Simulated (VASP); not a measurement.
# Cs2BrCl6F (Fm-3m) in VASP: single point with PBEsol+D3(BJ)

Aim: the single point of Cs2BrCl6F with PBEsol+D3(BJ).

Everything below comes from runs of VASP 6.6.1. Logs are shortened: lines on timing, memory, paths and dates and some standing lists are left out, and cuts for length are marked.

## (1) The cell of the first run

It takes space group Fm-3m (No. 225, cubic). The conventional cell has a = 10.453 Å, b = 10.453 Å, c = 10.453 Å, α = 90.00°, β = 90.00°, γ = 90.00°. Cs (site symmetry -43m) has 12 Cl at 3.70 Å and 4 Br at 4.53 Å and 4 F at 4.53 Å within 4.9 Å. Br (site symmetry m-3m) has 6 Cl at 2.48 Å within 3.3 Å. Within 3.3 Å of Cl (site symmetry 4mm) lie 1 Br at 2.48 Å and 1 F at 2.75 Å. F (site symmetry m-3m) has 6 Cl at 2.75 Å within 3.6 Å.

## (2) Single point, PBEsol+D3(BJ)

The input, INCAR:

```
SYSTEM = Cs2BrCl6F
PREC = Accurate
ENCUT = 600
EDIFF = 1E-6
ISMEAR = -1
SIGMA = 0.1
LREAL = .False.
LASPH = .True.
NELM = 120
ALGO = Normal
ISIF = 2
LWAVE = .False.
LCHARG = .False.
GGA = PS
IVDW = 12
NBANDS = 48
GGA_COMPAT = .False.
```

The input, KPOINTS:

```
Automatic mesh
0
Gamma
  3 3 3
  0 0 0
```

The input, POSCAR:

```
Cs2BrCl6F
1.0
    0.0000000000      5.2262740000      5.2262740000
    5.2262740000      0.0000000000      5.2262740000
    5.2262740000      5.2262740000      0.0000000000
Cs Br Cl F
2 1 6 1
Direct
    0.2500000000      0.2500000000      0.2500000000
    0.7500000000      0.7500000000      0.7500000000
    0.0000000000      0.0000000000      0.0000000000
    0.2371390000      0.7628610000      0.7628610000
    0.2371390000      0.7628610000      0.2371390000
    0.7628610000      0.2371390000      0.7628610000
    0.7628610000      0.7628610000      0.2371390000
    0.2371390000      0.2371390000      0.7628610000
    0.7628610000      0.2371390000      0.2371390000
    0.5000000000      0.5000000000      0.5000000000
```

Potentials or basis: VASP PAW PBE potentials, release 64 (Cs_sv, Br, Cl, F).

Started as:

```sh
cat potpaw_PBE.64/Cs_sv/POTCAR potpaw_PBE.64/Br/POTCAR potpaw_PBE.64/Cl/POTCAR potpaw_PBE.64/F/POTCAR > POTCAR
mpirun -np 1 vasp_std > vasp.out
```

OUTCAR:

```text
SYSTEM = Cs2BrCl6F
   PREC = Accurate
   ENCUT = 600
   EDIFF = 1E-6
   ISMEAR = -1
   LREAL = .False.
   LASPH = .True.
   NELM = 120
   ISIF = 2
   GGA = PS
   IVDW = 12
 IVDW          = 12

 ion  position               nearest neighbor table
   1  0.250  0.250  0.250-
   2  0.750  0.750  0.750-
   3  0.000  0.000  0.000-   4 2.48   5 2.48   6 2.48   7 2.48   8 2.48   9 2.48
   4  0.237  0.763  0.763-   3 2.48
   5  0.237  0.763  0.237-   3 2.48
   6  0.763  0.237  0.763-   3 2.48
   7  0.763  0.763  0.237-   3 2.48
   8  0.237  0.237  0.763-   3 2.48
   9  0.763  0.237  0.237-   3 2.48
  10  0.500  0.500  0.500-

  LATTYP: Found a face centered cubic cell.
 ALAT       =    10.4525480000

  Lattice vectors:

 A1 = (   0.0000000000,   5.2262740000,   5.2262740000)
 A2 = (   5.2262740000,   0.0000000000,   5.2262740000)
 A3 = (   5.2262740000,   5.2262740000,   0.0000000000)

Analysis of symmetry for initial positions (statically):
=====================================================================
 Subroutine PRICEL returns:
 Original cell was already a primitive cell.

 Routine SETGRP: Setting up the symmetry group for a
 face centered cubic supercell.

 Subroutine GETGRP returns: Found 48 space group operations
 (whereof 48 operations were pure point group operations)
 out of a pool of 48 trial point group operations.

The static configuration has the point symmetry O_h .

Analysis of symmetry for dynamics (positions and initial velocities):
=====================================================================
 Subroutine PRICEL returns:
 Original cell was already a primitive cell.

 Routine SETGRP: Setting up the symmetry group for a
 face centered cubic supercell.

 Subroutine GETGRP returns: Found 48 space group operations
 (whereof 48 operations were pure point group operations)
 out of a pool of 48 trial point group operations.

The dynamic configuration has the point symmetry O_h .

 Subroutine INISYM returns: Found 48 space group operations
 (whereof 48 operations are pure point group operations),
 and found     1 'primitive' translations

----------------------------------------------------------------------------------------

                                     Primitive cell

  volume of cell :     285.5003

  direct lattice vectors                    reciprocal lattice vectors
     0.000000000  5.226274000  5.226274000    -0.095670453  0.095670453  0.095670453
     5.226274000  0.000000000  5.226274000     0.095670453 -0.095670453  0.095670453
     5.226274000  5.226274000  0.000000000     0.095670453  0.095670453 -0.095670453

  length of vectors
     7.391067571  7.391067571  7.391067571     0.165706085  0.165706085  0.165706085

  position of ions in fractional coordinates (direct lattice)
     0.250000000  0.250000000  0.250000000
     0.750000000  0.750000000  0.750000000
     0.000000000  0.000000000  0.000000000
     0.237139000  0.762861000  0.762861000
     0.237139000  0.762861000  0.237139000
     0.762861000  0.237139000  0.762861000
     0.762861000  0.762861000  0.237139000
     0.237139000  0.237139000  0.762861000
     0.762861000  0.237139000  0.237139000
     0.500000000  0.500000000  0.500000000

  ion indices of the primitive-cell ions
   primitive index   ion index
                 1           1
                 2           2
                 3           3
                 4           4
                 5           5
                 6           6
                 7           7
                 8           8
                 9           9
                10          10

----------------------------------------------------------------------------------------

 KPOINTS: Automatic mesh

Automatic generation of k-mesh.
 Grid dimensions read from file:
 generate k-points for:    3    3    3

 Generating k-lattice:

  Cartesian coordinates                     Fractional coordinates (reciprocal lattice)
    -0.031890151  0.031890151  0.031890151     0.333333333  0.000000000  0.000000000
     0.031890151 -0.031890151  0.031890151     0.000000000  0.333333333  0.000000000
     0.031890151  0.031890151 -0.031890151     0.000000000  0.000000000  0.333333333

  Length of vectors
     0.055235362  0.055235362  0.055235362

  Shift w.r.t. Gamma in fractional coordinates (k-lattice)
     0.000000000  0.000000000  0.000000000

 Subroutine IBZKPT returns following result:
 ===========================================

 Found      4 irreducible k-points:

 Following reciprocal coordinates:
            Coordinates               Weight
  0.000000  0.000000  0.000000      1.000000
  0.333333  0.000000  0.000000      8.000000
  0.333333  0.333333  0.000000      6.000000
 -0.333333  0.333333  0.000000     12.000000
   k-points           NKPTS =      4   k-points in BZ     NKDIM =      4   number of bands    NBANDS=     48
   number of dos      NEDOS =    301   number of ions     NIONS =     10
   total plane-waves  NPLWV = 216000
   dimension x,y,z NGX =    60 NGY =   60 NGZ =   60
   dimension x,y,z NGXF=   120 NGYF=  120 NGZF=  120
   ions per type =               2   1   6   1
   NGX,Y,Z   is equivalent  to a cutoff of  13.50, 13.50, 13.50 a.u.
   NGXF,Y,Z  is equivalent  to a cutoff of  26.99, 26.99, 26.99 a.u.
 SYSTEM =  Cs2BrCl6F
   PREC   = accura    normal or accurate (medium, high low for compatibility)
   ISTART =      0    job   : 0-new  1-cont  2-samecut
   ICHARG =      2    charge: 1-file 2-atom 10-const
   ISPIN  =      1    spin polarized calculation?
   LNONCOLLINEAR =      F non collinear calculations
   LSORBIT =      F    spin-orbit coupling
   LASPH  =      T    aspherical Exc in radial PAW
   ENCUT  =  600.0 eV  44.10 Ry    6.64 a.u.  14.76 14.76 14.76*2*pi/ulx,y,z
   NELM   =    120;   NELMIN=  2; NELMDL= -5     # of ELM steps
   EDIFF  = 0.1E-05   stopping-criterion for ELM
   LREAL  =      F    real-space projection
   EDIFFG = 0.1E-04   stopping-criterion for IOM
   NSW    =      0    number of steps for IOM
   IBRION =     -1    ionic relax: 0-MD 1-quasi-New 2-CG
   NFREE  =      0    steps in history (QN), initial steepest desc. (CG)
   ISIF   =      2    stress and relaxation
   ISYM   =      2    0-nonsym 1-usesym 2-fastsym
   POTIM  = 0.5000    time-step for ionic-motion
   TEBEG  =    0.0;   TEEND  =   0.0 temperature during run
   PSTRESS=    0.0 pullay stress
   NELECT =      74.0000    total number of electrons
   NUPDOWN=      -1.0000    fix difference up-down
   EMIN   =  10.00;   EMAX   =-10.00  energy-range for DOS
   EFERMI =   0.00;   METHOD = LEGACY
   ISMEAR =    -1;   SIGMA  =   0.10  broadening in eV -4-tet -1-fermi 0-gaus
   EFERMI_NEDOS =   21; number of points for ismear=-14 and -15
   IALGO  =     38    algorithm
   IMIX   =      4    mixing-type and parameters
     AMIX     =   0.40;   BMIX     =  1.00
     AMIX_MAG =   1.60;   BMIX_MAG =  1.00
  volume/ion in A,a.u.               =      28.55       192.67
  Fermi-wavevector in a.u.,A,eV,Ry     =   1.043798  1.972493 14.823749  1.089515
  Thomas-Fermi vector in A             =   2.178523
   LORBIT       =      0    0 simple, 1 ext, 2 COOP (PROOUT), +10 PAW based schemes
   GGA     = PS    functional components
   LHFCALC =     F    Hartree Fock is set to
   AEXX    =    0.0000 exact exchange contribution
   IVDW    =    12    specifies the selected vdW correction
   LEPSILON=     F    determine dielectric tensor
   LRPA    =     F    only Hartree local field effects (RPA)
 non-spin polarized calculation
  energy-cutoff  :      600.00
  volume of cell :      285.50
 maximum number of plane-waves:      9531
   NGX = 29   NGY = 29   NGZ = 29

 number of electron      74.0000000 magnetization

 Free energy of the ion-electron system (eV)
  ---------------------------------------------------
  ext. energy  EPLUGINS =         0.00000000
  ---------------------------------------------------
  free energy    TOTEN  =       -26.13644498 eV

  energy without entropy =      -26.13489538  energy(sigma->0) =      -26.13567018

 E-fermi :   0.6020     XC(G=0):  -8.4935

 val. band max:       -0.1894536076   @ k =  -0.3333   0.3333   0.0000
 cond. band min:       1.3076861847   @ k =   0.3333   0.0000   0.0000
 fundamental gap:      1.4971397923
 Fermi energy:         0.6019725782

 k-point     1 :       0.0000    0.0000    0.0000
  band No.  band energies     occupation
      1     -19.3094      2.00000
      2     -19.2560      2.00000
      3     -19.2460      2.00000
      4     -17.6008      2.00000
      5     -13.7387      2.00000
      6     -13.7387      2.00000
[... 40 lines left out ...]
     47       7.0095      0.00000
     48       7.0095      0.00000

 k-point     2 :       0.3333    0.0000    0.0000
  band No.  band energies     occupation
      1     -19.3009      2.00000
      2     -19.2563      2.00000
      3     -19.2498      2.00000
      4     -17.6056      2.00000
      5     -13.7749      2.00000
      6     -13.7119      2.00000
[... 40 lines left out ...]
     47       7.6075      0.00000
     48       7.6078      0.00000

 k-point     3 :       0.3333    0.3333    0.0000
  band No.  band energies     occupation
      1     -19.2987      2.00000
      2     -19.2573      2.00000
      3     -19.2497      2.00000
      4     -17.6061      2.00000
      5     -13.7480      2.00000
      6     -13.7480      2.00000
[... 40 lines left out ...]
     47       7.7667      0.00000
     48       8.0146      0.00000

 k-point     4 :      -0.3333    0.3333    0.0000
  band No.  band energies     occupation
      1     -19.2960      2.00000
      2     -19.2544      2.00000
      3     -19.2539      2.00000
      4     -17.6077      2.00000
      5     -13.7623      2.00000
      6     -13.7446      2.00000
[... 40 lines left out ...]
     47       8.0930      0.00000
     48       8.1039      0.00000

------------------------ aborting loop because EDIFF is reached ----------------------------------------

 Edisp (eV)   -1.63740

 E8    (eV) :    -1.0671

  FORCE on cell =-STRESS in cart. coord.  units (eV):
  Direction    XX          YY          ZZ          XY          YZ          ZX
  --------------------------------------------------------------------------------------
  -------------------------------------------------------------------------------------
  Total      -4.90451    -4.90451    -4.90451    -0.00000     0.00000     0.00000
  in kB     -27.52325   -27.52325   -27.52325    -0.00000     0.00000     0.00000
  external pressure =      -27.52 kB  Pullay stress =        0.00 kB

 VOLUME and BASIS-vectors are now :
 -----------------------------------------------------------------------------
  energy-cutoff  :      600.00
  volume of cell :      285.50
      direct lattice vectors                 reciprocal lattice vectors
     0.000000000  5.226274000  5.226274000    -0.095670453  0.095670453  0.095670453
     5.226274000  0.000000000  5.226274000     0.095670453 -0.095670453  0.095670453
     5.226274000  5.226274000  0.000000000     0.095670453  0.095670453 -0.095670453

 POSITION                                       TOTAL-FORCE (eV/Angst)
 -----------------------------------------------------------------------------------
      2.61314      2.61314      2.61314         0.000000      0.000000      0.000000
      7.83941      7.83941      7.83941        -0.000000      0.000000     -0.000000
      0.00000      0.00000      0.00000         0.000000      0.000000     -0.000000
      7.97384      5.22627      5.22627         0.093609      0.000000     -0.000000
      5.22627      2.47871      5.22627         0.000000     -0.093609     -0.000000
      5.22627      7.97384      5.22627         0.000000      0.093609     -0.000000
      5.22627      5.22627      7.97384         0.000000      0.000000      0.093609
      5.22627      5.22627      2.47871         0.000000      0.000000     -0.093609
      2.47871      5.22627      5.22627        -0.093609      0.000000     -0.000000
      5.22627      5.22627      5.22627        -0.000000     -0.000000      0.000000
 -----------------------------------------------------------------------------------
    total drift:                                0.000000      0.000000     -0.000000

  FREE ENERGIE OF THE ION-ELECTRON SYSTEM (eV)
  ---------------------------------------------------
  free  energy   TOTEN  =       -27.7738451762 eV

  energy  without entropy=      -27.7722955754  energy(sigma->0) =      -27.77307038
```

Wall time 2.3 min (1 thread of Intel Xeon (Emerald Rapids), shared host); peak memory 0.52 GiB.

What came out:

- Free energy: -27.7738 eV
- Pressure: -2.8 GPa
- Largest force: 0.094 eV/Å
- Band gap on the k mesh: 1.50 eV (least direct gap 1.55 eV)
- Dispersion energy per atom: -0.164 eV

Forces in eV/Å, atoms in the order of the input:
```
Cs   0.000  0.000  0.000
Cs   0.000  0.000  0.000
Br   0.000  0.000  0.000
Cl   0.094  0.000  0.000
Cl   0.000 -0.094  0.000
Cl   0.000  0.094  0.000
Cl   0.000  0.000  0.094
Cl   0.000  0.000 -0.094
Cl  -0.094  0.000  0.000
F    0.000  0.000  0.000
```

Levels at points of the mesh, in eV from the valence-band top:
```tsv
k point	band 33	band 34	band 35	band 36	band 37	band 38	band 39	band 40	band 41	band 42
(0.00, 0.00, 0.00)	-0.86	-0.86	-0.47	-0.47	-0.47	1.97	1.97	1.97	5.64	6.08
```

Caveat: the PAW data sets were made with another functional, which shifts forces and pressure a little; spin-orbit coupling is left out, which moves the levels of the heavy elements; an odd mesh through Γ misses points on the zone boundary, where band edges can lie.
